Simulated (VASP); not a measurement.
Wanted: an ASE script for a VASP 6.6.1 run.

```yaml
Task: density of states
Functional: PBEsol
Potentials_or_basis: VASP PAW PBE potentials, release 64 (Os, Si)
Cutoff: 520 eV
k_mesh: 9 × 9 × 9
Occupations: gaussian, width 0.01 eV
Spin: no spin polarisation
Further_INCAR_settings: ALGO = Normal; EDIFF = 1.00e-06
```

SiOs:

```xyz
2
Lattice="2.9378 0.0000 0.0000 0.0000 2.9378 0.0000 0.0000 0.0000 2.9378" Properties=species:S:1:pos:R:3 pbc="T T T"
Os    0.0000    0.0000    0.0000
Si    1.4689    1.4689    1.4689
```

The cell comes from a database or a generator and needn't be the stable form of this composition.

These files were run (other wordings do the same):

run.py

```python
from ase.calculators.vasp import Vasp
from ase.dft.dos import DOS
from ase.spacegroup import crystal

atoms = crystal(
    ['Os', 'Si'],
    basis=[[0.0, 0.0, 0.0], [0.5, 0.5, 0.5]],
    spacegroup=221,
    setting=1,
    cellpar=[2.937789, 2.937789, 2.937789, 90.0, 90.0, 90.0],
    primitive_cell=True,
)
calc = Vasp(
    directory='calc',
    xc='pbesol',
    pp='PBE',
    setups='recommended',
    prec='Accurate',
    encut=520,
    ediff=1e-06,
    ismear=0,
    sigma=0.01,
    lreal=False,
    lasph=True,
    nelm=80,
    algo='Normal',
    isif=2,
    lwave=False,
    lcharg=False,
    lmaxmix=4,
    lorbit=11,
    kpts=[9, 9, 9],
    gamma=True,
)
atoms.calc = calc

print('energy (eV):', atoms.get_potential_energy())
print('free energy (eV):', atoms.get_potential_energy(force_consistent=True))
print('forces (eV/A):')
print(atoms.get_forces())
print('stress (eV/A^3, Voigt):', atoms.get_stress())
print('Fermi level (eV):', calc.get_fermi_level())
dos = DOS(calc, width=0.05, window=(-10, 10), npts=201)
print('E - E_F (eV), DOS (1/eV)')
for e, g in zip(dos.get_energies(), dos.get_dos()):
    print(f'{e:8.3f} {g:10.4f}')
```

Potentials or basis: VASP PAW PBE potentials, release 64 (Os, Si).

The run is started by

```bash
$ python run.py
```

Results of the run:

The pressure is 0.2 GPa, the band gap on the k mesh is none (metal or under the smearing width) and the valence electrons inside the program's atomic spheres are Os 7.63; Si 1.57.

Caveat: the PAW data sets were made with another functional, which shifts forces and pressure a little.

It took 9.6 s on 1 thread of AMD EPYC 9R45 (Zen 5) (shared host), peak memory 0.11 GiB.
